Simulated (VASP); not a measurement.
# Na (Im-3m) in VASP: single point with r2SCAN

Aim: the single point of Na with r2SCAN.

All numbers are computed with VASP 6.6.1; they aren't measurements. Logs are shortened: lines on timing, memory, paths and dates and some standing lists are left out, and cuts for length are marked.

## 1. Starting point

The structure is cubic, space group Im-3m (No. 229). Conventional cell: a = 4.235 Å, b = 4.235 Å, c = 4.235 Å, α = 90.00°, β = 90.00°, γ = 90.00°. Around Na (site symmetry m-3m) lie 8 Na at 3.67 Å.

## 2. Single point, r2SCAN

File POSCAR:

```
Na
1.0
   -2.1175000000      2.1175000000      2.1175000000
    2.1175000000     -2.1175000000      2.1175000000
    2.1175000000      2.1175000000     -2.1175000000
Na
1
Direct
    0.0000000000      0.0000000000      0.0000000000
```

File INCAR.step1:

```
SYSTEM = Na
PREC = Accurate
ENCUT = 520
ISMEAR = -1
SIGMA = 0.05
LREAL = .False.
LASPH = .True.
NELM = 80
NBANDS = 10
GGA = PE
ALGO = Normal
EDIFF = 1E-4
LWAVE = .True.
LCHARG = .False.
```

File INCAR.step2:

```
SYSTEM = Na
PREC = Accurate
ENCUT = 520
EDIFF = 1E-7
ISMEAR = -1
SIGMA = 0.05
LREAL = .False.
LASPH = .True.
NELM = 80
ALGO = Normal
ISIF = 2
LWAVE = .False.
LCHARG = .True.
METAGGA = R2SCAN
LMIXTAU = .True.
LELF = .True.
LVHAR = .True.
NBANDS = 10
ISTART = 1
```

File KPOINTS:

```
Automatic mesh
0
Gamma
  14 14 14
  0 0 0
```

Potentials or basis: VASP PAW PBE potentials, release 64 (Na_pv).

Run with:

```sh
$ cat potpaw_PBE.64/Na_pv/POTCAR > POTCAR
$ cp INCAR.step1 INCAR
$ mpirun -np 1 vasp_std > vasp.out
$ cp INCAR.step2 INCAR
$ mpirun -np 1 vasp_std > vasp.out
```

OUTCAR:

```text
SYSTEM = Na
   PREC = Accurate
   ENCUT = 520
   EDIFF = 1E-7
   ISMEAR = -1
   LREAL = .False.
   LASPH = .True.
   NELM = 80
   ISIF = 2
   METAGGA = R2SCAN
   ISTART = 1

 ion  position               nearest neighbor table
   1  0.000  0.000  0.000-

  LATTYP: Found a body centered cubic cell.
 ALAT       =     4.2350000000

  Lattice vectors:

 A1 = (  -2.1175000000,   2.1175000000,   2.1175000000)
 A2 = (   2.1175000000,  -2.1175000000,   2.1175000000)
 A3 = (   2.1175000000,   2.1175000000,  -2.1175000000)

Analysis of symmetry for initial positions (statically):
=====================================================================
 Subroutine PRICEL returns:
 Original cell was already a primitive cell.

 Routine SETGRP: Setting up the symmetry group for a
 body centered cubic supercell.

 Subroutine GETGRP returns: Found 48 space group operations
 (whereof 48 operations were pure point group operations)
 out of a pool of 48 trial point group operations.

The static configuration has the point symmetry O_h .

Analysis of symmetry for dynamics (positions and initial velocities):
=====================================================================
 Subroutine PRICEL returns:
 Original cell was already a primitive cell.

 Routine SETGRP: Setting up the symmetry group for a
 body centered cubic supercell.

 Subroutine GETGRP returns: Found 48 space group operations
 (whereof 48 operations were pure point group operations)
 out of a pool of 48 trial point group operations.

The dynamic configuration has the point symmetry O_h .

 Subroutine INISYM returns: Found 48 space group operations
 (whereof 48 operations are pure point group operations),
 and found     1 'primitive' translations

----------------------------------------------------------------------------------------

                                     Primitive cell

  volume of cell :      37.9778

  direct lattice vectors                    reciprocal lattice vectors
    -2.117500000  2.117500000  2.117500000     0.000000000  0.236127509  0.236127509
     2.117500000 -2.117500000  2.117500000     0.236127509  0.000000000  0.236127509
     2.117500000  2.117500000 -2.117500000     0.236127509  0.236127509  0.000000000

  length of vectors
     3.667617585  3.667617585  3.667617585     0.333934725  0.333934725  0.333934725

  position of ions in fractional coordinates (direct lattice)
     0.000000000  0.000000000  0.000000000

  ion indices of the primitive-cell ions
   primitive index   ion index
                 1           1

----------------------------------------------------------------------------------------

 KPOINTS: Automatic mesh

Automatic generation of k-mesh.
 Grid dimensions read from file:
 generate k-points for:   14   14   14

 Generating k-lattice:

  Cartesian coordinates                     Fractional coordinates (reciprocal lattice)
     0.000000000  0.016866251  0.016866251     0.071428571  0.000000000  0.000000000
     0.016866251  0.000000000  0.016866251     0.000000000  0.071428571  0.000000000
     0.016866251  0.016866251  0.000000000     0.000000000  0.000000000  0.071428571

  Length of vectors
     0.023852480  0.023852480  0.023852480

  Shift w.r.t. Gamma in fractional coordinates (k-lattice)
     0.000000000  0.000000000  0.000000000

 Subroutine IBZKPT returns following result:
 ===========================================

 Found    104 irreducible k-points:

 Following reciprocal coordinates:
            Coordinates               Weight
  0.000000  0.000000  0.000000      1.000000
  0.071429  0.000000  0.000000     12.000000
  0.142857  0.000000  0.000000     12.000000
  0.214286  0.000000  0.000000     12.000000
  0.285714  0.000000  0.000000     12.000000
  0.357143  0.000000  0.000000     12.000000
[... 16 lines left out ...]
  0.285714  0.285714  0.000000     24.000000
  0.357143  0.285714  0.000000     24.000000
 [... further k-points ...]
   k-points           NKPTS =    104   k-points in BZ     NKDIM =    104   number of bands    NBANDS=     10
   number of dos      NEDOS =    301   number of ions     NIONS =      1
   total plane-waves  NPLWV =  21952
   dimension x,y,z NGX =    28 NGY =   28 NGZ =   28
   dimension x,y,z NGXF=    56 NGYF=   56 NGZF=   56
   ions per type =               1
   NGX,Y,Z   is equivalent  to a cutoff of  12.69, 12.69, 12.69 a.u.
   NGXF,Y,Z  is equivalent  to a cutoff of  25.38, 25.38, 25.38 a.u.
 SYSTEM =  Na
   PREC   = accura    normal or accurate (medium, high low for compatibility)
   ISTART =      1    job   : 0-new  1-cont  2-samecut
   ICHARG =      0    charge: 1-file 2-atom 10-const
   ISPIN  =      1    spin polarized calculation?
   LNONCOLLINEAR =      F non collinear calculations
   LSORBIT =      F    spin-orbit coupling
   LASPH  =      T    aspherical Exc in radial PAW
   ENCUT  =  520.0 eV  38.22 Ry    6.18 a.u.   6.82  6.82  6.82*2*pi/ulx,y,z
   NELM   =     80;   NELMIN=  2; NELMDL=  0     # of ELM steps
   EDIFF  = 0.1E-06   stopping-criterion for ELM
   LREAL  =      F    real-space projection
   EDIFFG = 0.1E-05   stopping-criterion for IOM
   NSW    =      0    number of steps for IOM
   IBRION =     -1    ionic relax: 0-MD 1-quasi-New 2-CG
   NFREE  =      0    steps in history (QN), initial steepest desc. (CG)
   ISIF   =      2    stress and relaxation
   ISYM   =      2    0-nonsym 1-usesym 2-fastsym
   POTIM  = 0.5000    time-step for ionic-motion
   TEBEG  =    0.0;   TEEND  =   0.0 temperature during run
   PSTRESS=    0.0 pullay stress
   NELECT =       7.0000    total number of electrons
   NUPDOWN=      -1.0000    fix difference up-down
   EMIN   =  10.00;   EMAX   =-10.00  energy-range for DOS
   EFERMI =   0.00;   METHOD = LEGACY
   ISMEAR =    -1;   SIGMA  =   0.05  broadening in eV -4-tet -1-fermi 0-gaus
   EFERMI_NEDOS =   21; number of points for ismear=-14 and -15
   IALGO  =     38    algorithm
   IMIX   =      4    mixing-type and parameters
     AMIX     =   0.40;   BMIX     =  1.00
     AMIX_MAG =   1.60;   BMIX_MAG =  1.00
  volume/ion in A,a.u.               =      37.98       256.29
  Fermi-wavevector in a.u.,A,eV,Ry     =   0.931674  1.760609 11.810087  0.868017
  Thomas-Fermi vector in A             =   2.058192
   LORBIT       =      0    0 simple, 1 ext, 2 COOP (PROOUT), +10 PAW based schemes
   METAGGA = R2SCAN    functional components
   LHFCALC =     F    Hartree Fock is set to
   AEXX    =    0.0000 exact exchange contribution
   IVDW    =     0    specifies the selected vdW correction
   LEPSILON=     F    determine dielectric tensor
   LRPA    =     F    only Hartree local field effects (RPA)
 non-spin polarized calculation
  energy-cutoff  :      520.00
  volume of cell :       37.98
 maximum number of plane-waves:      1055
   NGX = 13   NGY = 13   NGZ = 13

 number of electron       7.0000012 magnetization

 Free energy of the ion-electron system (eV)
  ---------------------------------------------------
  ext. energy  EPLUGINS =         0.00000000
  ---------------------------------------------------
  free energy    TOTEN  =        -3.55577653 eV

  energy without entropy =       -3.55139654  energy(sigma->0) =       -3.55358653

 E-fermi :   0.2548     XC(G=0):  -6.8508

 val. band max:        0.2270979519   @ k =  -0.3571   0.4286   0.1429
 cond. band min:       0.3064481776   @ k =   0.3571   0.0714   0.0714
 fundamental gap:      0.0793502258
 Fermi energy:         0.2548158314

 k-point     1 :       0.0000    0.0000    0.0000
  band No.  band energies     occupation
      1     -25.7519      2.00000
      2     -25.7519      2.00000
      3     -25.7517      2.00000
      4      -3.1580      2.00000
      5      12.5400      0.00000
      6      12.5405      0.00000
      7      12.5405      0.00000
      8      13.7372      0.00000
      9      13.7372      0.00000
     10      14.3427      0.00000

 k-point     2 :       0.0714    0.0000    0.0000
  band No.  band energies     occupation
      1     -25.7534      2.00000
      2     -25.7524      2.00000
      3     -25.7519      2.00000
      4      -3.0635      2.00000
      5      11.3794      0.00000
      6      11.9556      0.00000
      7      12.2554      0.00000
      8      13.0072      0.00000
      9      13.1555      0.00000
     10      14.7970      0.00000

 k-point     3 :       0.1429    0.0000    0.0000
  band No.  band energies     occupation
      1     -25.7581      2.00000
      2     -25.7539      2.00000
      3     -25.7519      2.00000
      4      -2.7810      2.00000
      5       9.4346      0.00000
      6      11.0669      0.00000
      7      11.7038      0.00000
      8      12.1529      0.00000
      9      12.9181      0.00000
     10      14.9324      0.00000

 k-point     4 :       0.2143    0.0000    0.0000
  band No.  band energies     occupation
      1     -25.7647      2.00000
      2     -25.7562      2.00000
      3     -25.7519      2.00000
      4      -2.3135      2.00000
      5       7.5450      0.00000
      6      10.2813      0.00000
      7      11.1641      0.00000
      8      11.4382      0.00000
      9      12.5453      0.00000
     10      15.1929      0.00000

 k-point     5 :       0.2857    0.0000    0.0000
  band No.  band energies     occupation
      1     -25.7721      2.00000
      2     -25.7586      2.00000
      3     -25.7519      2.00000
      4      -1.6659      2.00000
      5       5.7825      0.00000
      6       9.6562      0.00000
      7      10.7202      0.00000
      8      10.8804      0.00000
      9      12.1100      0.00000
     10      15.7517      0.00000

 k-point     6 :       0.3571    0.0000    0.0000
  band No.  band energies     occupation
      1     -25.7788      2.00000
      2     -25.7609      2.00000
      3     -25.7519      2.00000
      4      -0.8456      2.00000
      5       4.1649      0.00000
      6       9.2056      0.00000
      7      10.3964      0.00000
      8      10.4820      0.00000
      9      11.7349      0.00000
     10      16.4134      0.00000
[... 183 lines left out ...]
 k-point    21 :       0.2857    0.2143    0.0000
  band No.  band energies     occupation
      1     -25.7792      2.00000
      2     -25.7655      2.00000
      3     -25.7551      2.00000
      4       0.2246      1.29369
      5       3.8776      0.00000
      6       5.4249      0.00000
      7       9.2193      0.00000
      8      12.4365      0.00000
      9      14.0000      0.00000
     10      16.0631      0.00000

 k-point    22 :       0.3571    0.2143   -0.0000
  band No.  band energies     occupation
      1     -25.7801      2.00000
      2     -25.7677      2.00000
      3     -25.7553      2.00000
      4       1.2318      0.00000
      5       2.6141      0.00000
      6       5.1942      0.00000
      7       9.0512      0.00000
      8      12.3616      0.00000
      9      14.6977      0.00000
     10      15.5942      0.00000

 k-point    23 :       0.2857    0.2857    0.0000
  band No.  band energies     occupation
      1     -25.7782      2.00000
      2     -25.7696      2.00000
      3     -25.7558      2.00000
      4       1.1695      0.00000
      5       3.3024      0.00000
      6       4.3299      0.00000
      7       8.9620      0.00000
      8      13.0364      0.00000
      9      13.9591      0.00000
     10      15.9996      0.00000

 k-point    24 :       0.3571    0.2857    0.0000
  band No.  band energies     occupation
      1     -25.7770      2.00000
      2     -25.7720      2.00000
      3     -25.7559      2.00000
      4       2.0190      0.00000
      5       2.5272      0.00000
      6       4.0124      0.00000
      7       8.8759      0.00000
      8      13.2329      0.00000
      9      14.1632      0.00000
     10      15.4971      0.00000

 [... further k-points ...]
[... 5 lines left out ...]
  --------------------------------------------------------------------------------------
  -------------------------------------------------------------------------------------
  Total        0.0077849      0.0077849      0.0077849     -0.0000000     -0.0000000     -0.0000000
  in kB        0.3284210      0.3284210      0.3284210     -0.0000000     -0.0000000     -0.0000000
  external PRESSURE =       0.3284210 kB  Pullay stress =       0.0000000 kB

 VOLUME and BASIS-vectors are now :
 -----------------------------------------------------------------------------
  energy-cutoff  :      520.00
  volume of cell :       37.98
      direct lattice vectors                 reciprocal lattice vectors
    -2.117500000  2.117500000  2.117500000     0.000000000  0.236127509  0.236127509
     2.117500000 -2.117500000  2.117500000     0.236127509  0.000000000  0.236127509
     2.117500000  2.117500000 -2.117500000     0.236127509  0.236127509  0.000000000

 POSITION                                       TOTAL-FORCE (eV/Angst)
 -----------------------------------------------------------------------------------
      0.00000      0.00000      0.00000        -0.000000      0.000000      0.000000
 -----------------------------------------------------------------------------------
    total drift:                               -0.000000     -0.000000     -0.000000

  FREE ENERGIE OF THE ION-ELECTRON SYSTEM (eV)
  ---------------------------------------------------
  free  energy   TOTEN  =        -3.5557765279 eV

  energy  without entropy=       -3.5513965411  energy(sigma->0) =       -3.55358653
```

It took 87 s on 1 thread of Intel Xeon Platinum 8488C (Sapphire Rapids), shared host; peak memory 0.17 GiB.

What came out:

- Free energy: -3.5558 eV
- Pressure: 0.0 GPa
- Band gap on the k mesh: none (metal or under the smearing width)

Levels at points of the mesh, in eV from the Fermi level:
```
           k point  band 1  band 2  band 3  band 4  band 5  band 6  band 7  band 8
(0.00, 0.00, 0.00)  -26.01  -26.01  -26.01   -3.41   12.29   12.29   12.29   13.48
(0.50, 0.00, 0.00)  -26.04  -26.02  -26.01    0.74    1.43    8.59    9.88    9.91
(0.50, 0.50, 0.50)  -26.03  -26.03  -26.03    4.69    4.69    5.24    5.24    5.24
```

Caveat: the PAW data sets were made with another functional, which shifts forces and pressure a little.
